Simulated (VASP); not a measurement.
# Y3Ga (Pm-3m) in VASP: a series of runs, part 2 of 2

VASP 6.6.1. The steps go on from the part before.

**5. Single point, PBEsol**

Contents of INCAR:

```
SYSTEM = Y3Ga
PREC = Accurate ; ENCUT = 500
EDIFF = 1E-6 ; ISMEAR = -1
SIGMA = 0.05 ; LREAL = .FALSE.
LASPH = .TRUE. ; NELM = 120
ALGO = Normal ; ISIF = 2
LWAVE = .FALSE. ; LCHARG = .FALSE.
GGA = PS ; NBANDS = 31
GGA_COMPAT = .FALSE.
```

Contents of KPOINTS:

```
Automatic mesh
0
G
  5 5 5
  0 0 0
```

Contents of POSCAR:

```
Y3Ga
1.0
    4.7570770000      0.0000000000      0.0000000000
    0.0000000000      4.7570770000      0.0000000000
    0.0000000000      0.0000000000      4.7570770000
Y Ga
3 1
Direct
    0.5000000000      0.0000000000      0.5000000000
    0.0000000000      0.5000000000      0.5000000000
    0.5000000000      0.5000000000      0.0000000000
    0.0000000000      0.0000000000      0.0000000000
```

Potentials or basis: VASP PAW PBE potentials, release 64 (Y_sv, Ga_d).

Run with:

```sh
$ cat potpaw_PBE.64/Y_sv/POTCAR potpaw_PBE.64/Ga_d/POTCAR > POTCAR
$ mpirun -np 1 vasp_std > vasp.out
```

OUTCAR:

```text
SYSTEM = Y3Ga
   PREC = Accurate
   ENCUT = 500
   EDIFF = 1E-6
   ISMEAR = -1
   LREAL = .FALSE.
   LASPH = .TRUE.
   NELM = 120
   ISIF = 2
   GGA = PS

 ion  position               nearest neighbor table
   1  0.500  0.000  0.500-   2 3.36   3 3.36   4 3.36   3 3.36   4 3.36   2 3.36   3 3.36   3 3.36
                             2 3.36   4 3.36   4 3.36   2 3.36
   2  0.000  0.500  0.500-   1 3.36   3 3.36   4 3.36   3 3.36   4 3.36   1 3.36   4 3.36   4 3.36
                             1 3.36   3 3.36   3 3.36   1 3.36
   3  0.500  0.500  0.000-   1 3.36   2 3.36   4 3.36   1 3.36   2 3.36   1 3.36   4 3.36   1 3.36
                             2 3.36   4 3.36   2 3.36   4 3.36
   4  0.000  0.000  0.000-   1 3.36   2 3.36   3 3.36   1 3.36   2 3.36   2 3.36   3 3.36   2 3.36
                             1 3.36   3 3.36   1 3.36   3 3.36

  LATTYP: Found a simple cubic cell.
 ALAT       =     4.7570770000

  Lattice vectors:

 A1 = (   4.7570770000,   0.0000000000,   0.0000000000)
 A2 = (   0.0000000000,   4.7570770000,   0.0000000000)
 A3 = (   0.0000000000,   0.0000000000,   4.7570770000)

Analysis of symmetry for initial positions (statically):
=====================================================================
 Subroutine PRICEL returns:
 Original cell was already a primitive cell.
[... 163 lines left out ...]
 fundamental gap:      0.0726110123
 Fermi energy:         3.7455890811

 k-point     1 :       0.0000    0.0000    0.0000
  band No.  band energies     occupation
      1     -38.8258      2.00000
      2     -38.6828      2.00000
      3     -38.6828      2.00000
      4     -19.1476      2.00000
      5     -19.1476      2.00000
      6     -19.1476      2.00000
[... 329 lines left out ...]
     30       6.7091      0.00000
     31       6.7091      0.00000

------------------------ aborting loop because EDIFF is reached ----------------------------------------

  FORCE on cell =-STRESS in cart. coord.  units (eV):
  Direction    XX          YY          ZZ          XY          YZ          ZX
  --------------------------------------------------------------------------------------
  -------------------------------------------------------------------------------------
  Total       -1.9965961     -1.9965961     -1.9965961     -0.0000000      0.0000000     -0.0000000
  in kB      -29.7153091    -29.7153091    -29.7153091     -0.0000000      0.0000000     -0.0000000
  external PRESSURE =     -29.7153091 kB  Pullay stress =       0.0000000 kB

 VOLUME and BASIS-vectors are now :
 -----------------------------------------------------------------------------
  energy-cutoff  :      500.00
  volume of cell :      107.65
      direct lattice vectors                 reciprocal lattice vectors
     4.757077000  0.000000000  0.000000000     0.210213120  0.000000000  0.000000000
     0.000000000  4.757077000  0.000000000     0.000000000  0.210213120  0.000000000
     0.000000000  0.000000000  4.757077000     0.000000000  0.000000000  0.210213120

 POSITION                                       TOTAL-FORCE (eV/Angst)
 -----------------------------------------------------------------------------------
      2.37854      0.00000      2.37854         0.000000      0.000000      0.000000
      0.00000      2.37854      2.37854         0.000000      0.000000      0.000000
      2.37854      2.37854      0.00000         0.000000      0.000000      0.000000
      0.00000      0.00000      0.00000         0.000000      0.000000      0.000000
 -----------------------------------------------------------------------------------
    total drift:                                0.000000      0.000000      0.000000

  FREE ENERGIE OF THE ION-ELECTRON SYSTEM (eV)
  ---------------------------------------------------
  free  energy   TOTEN  =       -24.8301716630 eV

  energy  without entropy=      -24.7721144828  energy(sigma->0) =      -24.80114307
```

OSZICAR:

```text
N       E                     dE             d eps       ncg     rms          rms(c)
DAV:   1     0.323261707784E+03    0.32326E+03   -0.21691E+04   676   0.171E+03
DAV:   2     0.114385268661E+02   -0.31182E+03   -0.30082E+03   655   0.437E+02
DAV:   3    -0.230952541466E+02   -0.34534E+02   -0.33195E+02   964   0.103E+02
DAV:   4    -0.257486965170E+02   -0.26534E+01   -0.25833E+01   874   0.232E+01
DAV:   5    -0.258971803818E+02   -0.14848E+00   -0.14815E+00   894   0.505E+00    0.393E+01
DAV:   6    -0.249418069517E+02    0.95537E+00   -0.17294E+00   718   0.577E+00    0.257E+01
DAV:   7    -0.248732510504E+02    0.68556E-01   -0.19758E+00   884   0.693E+00    0.287E+00
DAV:   8    -0.248302257422E+02    0.43025E-01   -0.40735E-01   727   0.308E+00    0.753E-01
DAV:   9    -0.248303229924E+02   -0.97250E-04   -0.20659E-02   929   0.841E-01    0.316E-01
DAV:  10    -0.248301769712E+02    0.14602E-03   -0.14871E-03   792   0.234E-01    0.601E-02
DAV:  11    -0.248301728167E+02    0.41545E-05   -0.11951E-04   928   0.573E-02    0.196E-02
DAV:  12    -0.248301710275E+02    0.17892E-05   -0.14210E-05   788   0.231E-02    0.768E-03
DAV:  13    -0.248301716630E+02   -0.63556E-06   -0.32904E-06   593   0.959E-03
   1 F= -.24830172E+02 E0= -.24801143E+02  d E =-.580572E-01
```

stdout:

```text
POSCAR found type information on POSCAR Y Ga
 POSCAR found :  2 types and       4 ions
 scaLAPACK will be used
 -----------------------------------------------------------------------------
|                                                                             |
|                                                                             |
|     You enforced a specific xc type in the INCAR file but a different       |
|     I HOPE YOU KNOW WHAT YOU ARE DOING!                                     |
|                                                                             |
 -----------------------------------------------------------------------------

 LDA part: xc-table for (Slater+PW92), standard interpolation
 POSCAR, INCAR and KPOINTS ok, starting setup
 FFT: planning ... GRIDC
 FFT: planning ... GRID_SOFT
 FFT: planning ... GRID
 WAVECAR not read
 entering main loop
```

It took 39 s on 1 thread of AMD EPYC 7R43 (Zen 3), shared host; peak memory 0.18 GiB.

What came out:

```
Free energy            : -24.8302 eV
Pressure               : -3.0 GPa
Band gap on the k mesh : zero (bands 23 and 24 overlap by 0.72 eV)
```

Caveat: the PAW data sets were made with another functional, which shifts forces and pressure a little.

**6. Single point, PBEsol**

Contents of INCAR:

```
PREC     = Accurate       # precision mode
ENCUT    = 500            # plane-wave cutoff, eV
EDIFF    = 1E-6           # SCF threshold, eV
ISMEAR   = -1             # smearing method
SIGMA    = 0.05           # smearing width, eV
LREAL    = F              # projectors in reciprocal space
LASPH    = T              # aspherical terms in the spheres
NELM     = 120            # most SCF steps
ALGO     = Normal         # electronic algorithm
ISIF     = 2              # what is computed and relaxed
LWAVE    = F              # write WAVECAR
LCHARG   = T              # write CHGCAR
GGA      = PS             # functional
LELF     = T              # ELF
LVHAR    = T            
NBANDS   = 31             # bands
GGA_COMPAT= F
```

Contents of KPOINTS:

```
Automatic mesh
0
Gamma
  6 6 6
```

POSCAR is that of step 5.

Potentials or basis: VASP PAW PBE potentials, release 64 (Y_sv, Ga_d).

Run with:

```sh
$ cat potpaw_PBE.64/Y_sv/POTCAR potpaw_PBE.64/Ga_d/POTCAR > POTCAR
$ mpirun -np 1 vasp_std > vasp.out
```

OUTCAR:

```text
PREC = Accurate
   ENCUT = 500
   EDIFF = 1E-6
   ISMEAR = -1
   LREAL = F
   LASPH = T
   NELM = 120
   ISIF = 2
   GGA = PS

 ion  position               nearest neighbor table
   1  0.500  0.000  0.500-   2 3.36   3 3.36   4 3.36   3 3.36   4 3.36   2 3.36   3 3.36   3 3.36
                             2 3.36   4 3.36   4 3.36   2 3.36
   2  0.000  0.500  0.500-   1 3.36   3 3.36   4 3.36   3 3.36   4 3.36   1 3.36   4 3.36   4 3.36
                             1 3.36   3 3.36   3 3.36   1 3.36
   3  0.500  0.500  0.000-   1 3.36   2 3.36   4 3.36   1 3.36   2 3.36   1 3.36   4 3.36   1 3.36
                             2 3.36   4 3.36   2 3.36   4 3.36
   4  0.000  0.000  0.000-   1 3.36   2 3.36   3 3.36   1 3.36   2 3.36   2 3.36   3 3.36   2 3.36
                             1 3.36   3 3.36   1 3.36   3 3.36

  LATTYP: Found a simple cubic cell.
 ALAT       =     4.7570770000

  Lattice vectors:

 A1 = (   4.7570770000,   0.0000000000,   0.0000000000)
 A2 = (   0.0000000000,   4.7570770000,   0.0000000000)
 A3 = (   0.0000000000,   0.0000000000,   4.7570770000)

Analysis of symmetry for initial positions (statically):
=====================================================================
 Subroutine PRICEL returns:
 Original cell was already a primitive cell.

 Routine SETGRP: Setting up the symmetry group for a
 simple cubic supercell.

 Subroutine GETGRP returns: Found 48 space group operations
 (whereof 48 operations were pure point group operations)
 out of a pool of 48 trial point group operations.

The static configuration has the point symmetry O_h .

Analysis of symmetry for dynamics (positions and initial velocities):
=====================================================================
 Subroutine PRICEL returns:
 Original cell was already a primitive cell.

 Routine SETGRP: Setting up the symmetry group for a
 simple cubic supercell.

 Subroutine GETGRP returns: Found 48 space group operations
 (whereof 48 operations were pure point group operations)
 out of a pool of 48 trial point group operations.

The dynamic configuration has the point symmetry O_h .

 Subroutine INISYM returns: Found 48 space group operations
 (whereof 48 operations are pure point group operations),
 and found     1 'primitive' translations

----------------------------------------------------------------------------------------

                                     Primitive cell

  volume of cell :     107.6516

  direct lattice vectors                    reciprocal lattice vectors
     4.757077000  0.000000000  0.000000000     0.210213120  0.000000000  0.000000000
     0.000000000  4.757077000  0.000000000     0.000000000  0.210213120  0.000000000
     0.000000000  0.000000000  4.757077000     0.000000000  0.000000000  0.210213120

  length of vectors
     4.757077000  4.757077000  4.757077000     0.210213120  0.210213120  0.210213120

  position of ions in fractional coordinates (direct lattice)
     0.500000000  0.000000000  0.500000000
     0.000000000  0.500000000  0.500000000
     0.500000000  0.500000000  0.000000000
     0.000000000  0.000000000  0.000000000

  ion indices of the primitive-cell ions
   primitive index   ion index
                 1           1
                 2           2
                 3           3
                 4           4

[... 25 lines left out ...]

 Following reciprocal coordinates:
            Coordinates               Weight
  0.000000  0.000000  0.000000      1.000000
  0.166667  0.000000  0.000000      6.000000
  0.333333  0.000000  0.000000      6.000000
  0.500000  0.000000  0.000000      3.000000
  0.166667  0.166667  0.000000     12.000000
  0.333333  0.166667  0.000000     24.000000
[... 12 lines left out ...]
  0.500000  0.500000  0.333333      6.000000
  0.500000  0.500000  0.500000      1.000000
   k-points           NKPTS =     20   k-points in BZ     NKDIM =     20   number of bands    NBANDS=     31
   number of dos      NEDOS =    301   number of ions     NIONS =      4
   total plane-waves  NPLWV =  46656
   dimension x,y,z NGX =    36 NGY =   36 NGZ =   36
   dimension x,y,z NGXF=    72 NGYF=   72 NGZF=   72
   ions per type =               3   1
   NGX,Y,Z   is equivalent  to a cutoff of  12.58, 12.58, 12.58 a.u.
   NGXF,Y,Z  is equivalent  to a cutoff of  25.16, 25.16, 25.16 a.u.
 SYSTEM =  unknown system
   PREC   = accura    normal or accurate (medium, high low for compatibility)
   ISTART =      0    job   : 0-new  1-cont  2-samecut
   ICHARG =      2    charge: 1-file 2-atom 10-const
   ISPIN  =      1    spin polarized calculation?
   LNONCOLLINEAR =      F non collinear calculations
   LSORBIT =      F    spin-orbit coupling
   LASPH  =      T    aspherical Exc in radial PAW
   ENCUT  =  500.0 eV  36.75 Ry    6.06 a.u.   8.67  8.67  8.67*2*pi/ulx,y,z
   NELM   =    120;   NELMIN=  2; NELMDL= -5     # of ELM steps
   EDIFF  = 0.1E-05   stopping-criterion for ELM
   LREAL  =      F    real-space projection
   EDIFFG = 0.1E-04   stopping-criterion for IOM
   NSW    =      0    number of steps for IOM
   IBRION =     -1    ionic relax: 0-MD 1-quasi-New 2-CG
   NFREE  =      0    steps in history (QN), initial steepest desc. (CG)
   ISIF   =      2    stress and relaxation
   ISYM   =      2    0-nonsym 1-usesym 2-fastsym
   POTIM  = 0.5000    time-step for ionic-motion
   TEBEG  =    0.0;   TEEND  =   0.0 temperature during run
   PSTRESS=    0.0 pullay stress
   NELECT =      46.0000    total number of electrons
   NUPDOWN=      -1.0000    fix difference up-down
   EMIN   =  10.00;   EMAX   =-10.00  energy-range for DOS
   EFERMI =   0.00;   METHOD = LEGACY
   ISMEAR =    -1;   SIGMA  =   0.05  broadening in eV -4-tet -1-fermi 0-gaus
   EFERMI_NEDOS =   21; number of points for ismear=-14 and -15
   IALGO  =     38    algorithm
   IMIX   =      4    mixing-type and parameters
     AMIX     =   0.40;   BMIX     =  1.00
     AMIX_MAG =   1.60;   BMIX_MAG =  1.00
  volume/ion in A,a.u.               =      26.91       181.62
  Fermi-wavevector in a.u.,A,eV,Ry     =   1.233069  2.330162 20.687091  1.520458
  Thomas-Fermi vector in A             =   2.367814
   LORBIT       =      0    0 simple, 1 ext, 2 COOP (PROOUT), +10 PAW based schemes
   GGA     = PS    functional components
   LHFCALC =     F    Hartree Fock is set to
   AEXX    =    0.0000 exact exchange contribution
   IVDW    =     0    specifies the selected vdW correction
   LEPSILON=     F    determine dielectric tensor
   LRPA    =     F    only Hartree local field effects (RPA)
 non-spin polarized calculation
  energy-cutoff  :      500.00
  volume of cell :      107.65
 maximum number of plane-waves:      2800
 NGX is ok and might be reduce to    36
   NGX = 17   NGY = 17   NGZ = 17

 number of electron      45.9999998 magnetization

 Free energy of the ion-electron system (eV)
  ---------------------------------------------------
  ext. energy  EPLUGINS =         0.00000000
  ---------------------------------------------------
  free energy    TOTEN  =       -24.85211902 eV

  energy without entropy =      -24.80078760  energy(sigma->0) =      -24.82645331

 E-fermi :   3.6814     XC(G=0): -10.1556

 val. band max:        3.6682145863   @ k =   0.3333   0.1667   0.1667
 cond. band min:       3.6899506103   @ k =   0.3333   0.0000   0.0000
 fundamental gap:      0.0217360240
 Fermi energy:         3.6814122360

 k-point     1 :       0.0000    0.0000    0.0000
  band No.  band energies     occupation
      1     -38.8428      2.00000
      2     -38.6999      2.00000
      3     -38.6999      2.00000
      4     -19.1656      2.00000
      5     -19.1656      2.00000
      6     -19.1656      2.00000
[... 669 lines left out ...]
     30       6.5130      0.00000
     31       6.5130      0.00000

------------------------ aborting loop because EDIFF is reached ----------------------------------------

  FORCE on cell =-STRESS in cart. coord.  units (eV):
  Direction    XX          YY          ZZ          XY          YZ          ZX
  --------------------------------------------------------------------------------------
  -------------------------------------------------------------------------------------
  Total       -1.9206208     -1.9206208     -1.9206208     -0.0000000     -0.0000000     -0.0000000
  in kB      -28.5845708    -28.5845708    -28.5845708     -0.0000000     -0.0000000     -0.0000000
  external PRESSURE =     -28.5845708 kB  Pullay stress =       0.0000000 kB

 VOLUME and BASIS-vectors are now :
 -----------------------------------------------------------------------------
  energy-cutoff  :      500.00
  volume of cell :      107.65
      direct lattice vectors                 reciprocal lattice vectors
     4.757077000  0.000000000  0.000000000     0.210213120  0.000000000  0.000000000
     0.000000000  4.757077000  0.000000000     0.000000000  0.210213120  0.000000000
     0.000000000  0.000000000  4.757077000     0.000000000  0.000000000  0.210213120

 POSITION                                       TOTAL-FORCE (eV/Angst)
 -----------------------------------------------------------------------------------
      2.37854      0.00000      2.37854         0.000000      0.000000      0.000000
      0.00000      2.37854      2.37854         0.000000      0.000000      0.000000
      2.37854      2.37854      0.00000         0.000000      0.000000      0.000000
      0.00000      0.00000      0.00000         0.000000      0.000000      0.000000
 -----------------------------------------------------------------------------------
    total drift:                                0.000000      0.000000      0.000000

  FREE ENERGIE OF THE ION-ELECTRON SYSTEM (eV)
  ---------------------------------------------------
  free  energy   TOTEN  =       -24.8521190221 eV

  energy  without entropy=      -24.8007876001  energy(sigma->0) =      -24.82645331
```

Wall time 65 s (1 thread of AMD EPYC 7R43 (Zen 3), shared host); peak memory 0.21 GiB.

What came out:

- Free energy: -24.8521 eV
- Pressure: -2.9 GPa
- Band gap on the k mesh: zero (bands 23 and 24 overlap by 0.95 eV)

Levels at points of the mesh, in eV from the Fermi level:
```
           k point  band 21  band 22  band 23  band 24  band 25  band 26
(0.00, 0.00, 0.00)    -0.93    -0.53    -0.53    -0.53     0.79     0.79
(0.50, 0.00, 0.00)    -0.80    -0.80    -0.08     0.54     1.26     1.26
(0.50, 0.50, 0.00)    -1.12    -0.95     0.37     0.38     0.38     1.46
(0.50, 0.50, 0.50)    -1.54    -0.59    -0.59    -0.59     1.26     1.68
```

Caveat: the PAW data sets were made with another functional, which shifts forces and pressure a little.

**7. Overview**

| k mesh | gap on the mesh (eV) | pressure (GPa) |
| --- | --- | --- |
| 2 × 2 × 2 | none | -3.4 |
| 3 × 3 × 3 | none | -3.1 |
| 4 × 4 × 4 | none | -2.8 |
| 5 × 5 × 5 | none | -3.0 |
| 6 × 6 × 6 | none | -2.9 |

Alike in all rows: task single point; level PBEsol; potentials or basis VASP PAW PBE potentials, release 64 (Y_sv, Ga_d); no spin polarisation; cell as given; cutoff (eV) 500; smearing fermi-dirac 0.05 eV.

Caveats: some runs use coarse meshes; the PAW data sets were made with another functional, which shifts forces and pressure a little.

Total energies depend on the potentials used, so only differences within one code and one set of settings carry meaning.
